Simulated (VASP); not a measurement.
# CeMg (Pm-3m) in VASP: electric field gradients with PBE

Aim: the electric field gradients of CeMg with PBE.

All numbers are computed with VASP 6.6.1; they aren't measurements. Logs are shortened: lines on timing, memory, paths and dates and some standing lists are left out, and cuts for length are marked.

## (1) Starting point

It takes space group Pm-3m (No. 221, cubic). Conventional cell: a = 3.839 Å, b = 3.839 Å, c = 3.839 Å, α = 90.00°, β = 90.00°, γ = 90.00°. Ce (site symmetry m-3m) is surrounded by 8 Mg at 3.32 Å. Around Mg (site symmetry m-3m) lie 8 Ce at 3.32 Å.

The cell comes from a database or a generator and needn't be the stable form of this composition.

## (2) Electric field gradients, PBE

The input, INCAR:

```
PREC = Accurate ; ENCUT = 520
EDIFF = 1E-8 ; ISMEAR = -1
SIGMA = 0.03 ; LREAL = False
LASPH = True ; NELM = 100
ALGO = Normal ; ISIF = 2
LWAVE = False ; LCHARG = False
GGA = PE ; LEFG = True
NBANDS = 14
```

The input, KPOINTS:

```
regular mesh
0
Gamma
  10 10 10
```

The input, POSCAR:

```
CeMg
1.0
    3.8387220000      0.0000000000      0.0000000000
    0.0000000000      3.8387220000      0.0000000000
    0.0000000000      0.0000000000      3.8387220000
Ce Mg
1 1
Direct
    0.5000000000      0.5000000000      0.5000000000
    0.0000000000      0.0000000000      0.0000000000
```

Potentials or basis: VASP PAW PBE potentials, release 64 (Ce, Mg).

Launch:

```bash
cat potpaw_PBE.64/Ce/POTCAR potpaw_PBE.64/Mg/POTCAR > POTCAR
mpirun -np 1 vasp_std > vasp.out
```

OUTCAR:

```text
PREC = Accurate
   ENCUT = 520
   EDIFF = 1E-8
   ISMEAR = -1
   LREAL = False
   LASPH = True
   NELM = 100
   ISIF = 2
   GGA = PE

 ion  position               nearest neighbor table
   1  0.500  0.500  0.500-   2 3.32   2 3.32   2 3.32   2 3.32   2 3.32   2 3.32   2 3.32   2 3.32

   2  0.000  0.000  0.000-   1 3.32   1 3.32   1 3.32   1 3.32   1 3.32   1 3.32   1 3.32   1 3.32

  LATTYP: Found a simple cubic cell.
 ALAT       =     3.8387220000

  Lattice vectors:

 A1 = (   3.8387220000,   0.0000000000,   0.0000000000)
 A2 = (   0.0000000000,   3.8387220000,   0.0000000000)
 A3 = (   0.0000000000,   0.0000000000,   3.8387220000)

Analysis of symmetry for initial positions (statically):
=====================================================================
 Subroutine PRICEL returns:
 Original cell was already a primitive cell.

 Routine SETGRP: Setting up the symmetry group for a
 simple cubic supercell.

 Subroutine GETGRP returns: Found 48 space group operations
 (whereof 48 operations were pure point group operations)
 out of a pool of 48 trial point group operations.

The static configuration has the point symmetry O_h .

Analysis of symmetry for dynamics (positions and initial velocities):
=====================================================================
 Subroutine PRICEL returns:
 Original cell was already a primitive cell.

 Routine SETGRP: Setting up the symmetry group for a
 simple cubic supercell.

 Subroutine GETGRP returns: Found 48 space group operations
 (whereof 48 operations were pure point group operations)
 out of a pool of 48 trial point group operations.

The dynamic configuration has the point symmetry O_h .

 Subroutine INISYM returns: Found 48 space group operations
 (whereof 48 operations are pure point group operations),
 and found     1 'primitive' translations

----------------------------------------------------------------------------------------

                                     Primitive cell

  volume of cell :      56.5666

  direct lattice vectors                    reciprocal lattice vectors
     3.838722000  0.000000000  0.000000000     0.260503365  0.000000000  0.000000000
[... 137 lines left out ...]
 val. band max:        5.1275227626   @ k =   0.3000   0.3000   0.0000
 cond. band min:       5.1502454693   @ k =   0.5000   0.0000   0.0000
 fundamental gap:      0.0227227067
 Fermi energy:         5.1330596664

 k-point     1 :       0.0000    0.0000    0.0000
  band No.  band energies     occupation
      1     -29.6425      2.00000
      2     -12.1812      2.00000
      3     -12.1812      2.00000
      4     -12.1812      2.00000
      5       0.1905      2.00000
      6       4.4961      2.00000
      7       4.4961      2.00000
      8       5.3482      0.00154
      9       5.3482      0.00154
     10       5.3482      0.00154
     11       5.3953      0.00032
     12       5.3953      0.00032
     13       5.3953      0.00032
     14       5.5799      0.00000
[... 377 lines left out ...]
      1     -29.6105      2.00000
      2     -12.5301      2.00000
      3     -12.1983      2.00000
      4     -12.1921      2.00000
      5       1.5976      2.00000
      6       4.5120      2.00000
      7       4.9285      1.99781
      8       5.2968      0.00850
      9       5.3274      0.00307
     10       5.3553      0.00121
     11       5.4021      0.00025
     12       5.5148      0.00001
     13       5.5335      0.00000
     14       5.5385      0.00000

 [... further k-points ...]

------------------------ aborting loop because EDIFF is reached ----------------------------------------

  FORCE on cell =-STRESS in cart. coord.  units (eV):
  Direction    XX          YY          ZZ          XY          YZ          ZX
  --------------------------------------------------------------------------------------
  -------------------------------------------------------------------------------------
  Total       -0.2220079     -0.2220079     -0.2220079     -0.0000000      0.0000000      0.0000000
  in kB       -6.2880935     -6.2880935     -6.2880935     -0.0000000      0.0000000      0.0000000
  external PRESSURE =      -6.2880935 kB  Pullay stress =       0.0000000 kB

 VOLUME and BASIS-vectors are now :
 -----------------------------------------------------------------------------
  energy-cutoff  :      520.00
  volume of cell :       56.57
      direct lattice vectors                 reciprocal lattice vectors
     3.838722000  0.000000000  0.000000000     0.260503365  0.000000000  0.000000000
     0.000000000  3.838722000  0.000000000     0.000000000  0.260503365  0.000000000
     0.000000000  0.000000000  3.838722000     0.000000000  0.000000000  0.260503365

 POSITION                                       TOTAL-FORCE (eV/Angst)
 -----------------------------------------------------------------------------------
      1.91936      1.91936      1.91936         0.000000      0.000000      0.000000
      0.00000      0.00000      0.00000         0.000000      0.000000      0.000000
 -----------------------------------------------------------------------------------
    total drift:                                0.000000      0.000000      0.000000

  FREE ENERGIE OF THE ION-ELECTRON SYSTEM (eV)
  ---------------------------------------------------
  free  energy   TOTEN  =        -7.2640138899 eV

  energy  without entropy=       -7.2548351738  energy(sigma->0) =       -7.25942453

 Electric field gradients (V/A^2)
---------------------------------------------------------------------
 ion       V_xx      V_yy      V_zz      V_xy      V_xz      V_yz
---------------------------------------------------------------------
   1      -0.000    -0.000     0.000     0.000    -0.000     0.000
   2      -0.000    -0.000     0.000    -0.000    -0.000    -0.000
---------------------------------------------------------------------

 Electric field gradients after diagonalization (V/A^2)
 (convention: |V_zz| > |V_xx| > |V_yy|)
----------------------------------------------------------------------
 ion       V_xx      V_yy      V_zz     asymmetry (V_yy - V_xx)/ V_zz
----------------------------------------------------------------------
   1      -0.000    -0.000     0.000       0.055
   2      -0.000    -0.000     0.000       0.076
----------------------------------------------------------------------

           NMR quadrupolar parameters

 Cq : quadrupolar parameter    Cq=e*Q*V_zz/h
 eta: asymmetry parameters     (V_yy - V_xx)/ V_zz
 Q  : nuclear electric quadrupole moment in mb (millibarn)
----------------------------------------------------------------------
 ion       Cq(MHz)       eta       Q (mb)
----------------------------------------------------------------------
   1       0.000       0.055       1.000
   2       0.000       0.076       1.000
----------------------------------------------------------------------
```

OSZICAR:

```text
N       E                     dE             d eps       ncg     rms          rms(c)
DAV:   1     0.116997674533E+03    0.11700E+03   -0.57724E+03  1576   0.104E+03
DAV:   2     0.393874646774E+01   -0.11306E+03   -0.10595E+03  2188   0.176E+02
DAV:   3    -0.682938639032E+01   -0.10768E+02   -0.10316E+02  1762   0.750E+01
DAV:   4    -0.745343482410E+01   -0.62405E+00   -0.60869E+00  2806   0.151E+01
DAV:   5    -0.746827816679E+01   -0.14843E-01   -0.14660E-01  2072   0.237E+00    0.483E+00
DAV:   6    -0.948690809577E+01   -0.20186E+01   -0.16732E+01  2246   0.166E+01    0.173E+01
DAV:   7    -0.733325909031E+01    0.21536E+01   -0.56335E+00  2296   0.179E+01    0.311E+00
DAV:   8    -0.726790763192E+01    0.65351E-01   -0.26813E-01  2372   0.310E+00    0.889E-01
DAV:   9    -0.726360127286E+01    0.43064E-02   -0.23667E-02  2820   0.888E-01    0.291E-01
DAV:  10    -0.726493198704E+01   -0.13307E-02   -0.47510E-03  2792   0.476E-01    0.288E-01
DAV:  11    -0.726414830626E+01    0.78368E-03   -0.10010E-03  2526   0.232E-01    0.130E-01
DAV:  12    -0.726404671813E+01    0.10159E-03   -0.11531E-04  2878   0.773E-02    0.690E-02
DAV:  13    -0.726402475781E+01    0.21960E-04   -0.16638E-05  2786   0.336E-02    0.330E-02
DAV:  14    -0.726401368567E+01    0.11072E-04   -0.21071E-05  2778   0.343E-02    0.177E-03
DAV:  15    -0.726401389267E+01   -0.20700E-06   -0.77011E-07  2266   0.526E-03    0.186E-03
DAV:  16    -0.726401388993E+01    0.27360E-08   -0.69673E-08  2370   0.157E-03
   1 F= -.72640139E+01 E0= -.72594245E+01  d E =-.917872E-02
```

Run time: 28 s. Hardware: 1 thread of Intel Xeon 6975P-C (Granite Rapids), shared host; peak memory 0.22 GiB.

Results:

```
Free energy            : -7.2640 eV
Pressure               : -0.6 GPa
Band gap on the k mesh : none (metal or under the smearing width)
```

Levels at points of the mesh, in eV from the Fermi level:
| k point | band 3 | band 4 | band 5 | band 6 | band 7 | band 8 | band 9 | band 10 | band 11 | band 12 |
| --- | --- | --- | --- | --- | --- | --- | --- | --- | --- | --- |
| (0.00, 0.00, 0.00) | -17.31 | -17.31 | -4.94 | -0.64 | -0.64 | 0.22 | 0.22 | 0.22 | 0.26 | 0.26 |
| (0.50, 0.00, 0.00) | -17.26 | -17.26 | -2.37 | -1.95 | 0.02 | 0.18 | 0.23 | 0.25 | 0.25 | 0.39 |
| (0.50, 0.50, 0.00) | -17.77 | -17.21 | -2.90 | -0.16 | -0.07 | -0.07 | 0.26 | 0.26 | 0.29 | 0.40 |
| (0.50, 0.50, 0.50) | -17.70 | -17.70 | -1.60 | -1.60 | -1.60 | -0.26 | 0.27 | 0.27 | 0.27 | 0.37 |

Electric field gradients, principal values (V/Å²):
```
atom    Vxx    Vyy    Vzz
1 Ce  0.000  0.000  0.000
2 Mg  0.000  0.000  0.000
```

Caveat: without U or exact exchange the f levels are misplaced, which can shift volumes. Spin polarisation is off, so any magnetic state and its effect on volume and gap are missing.
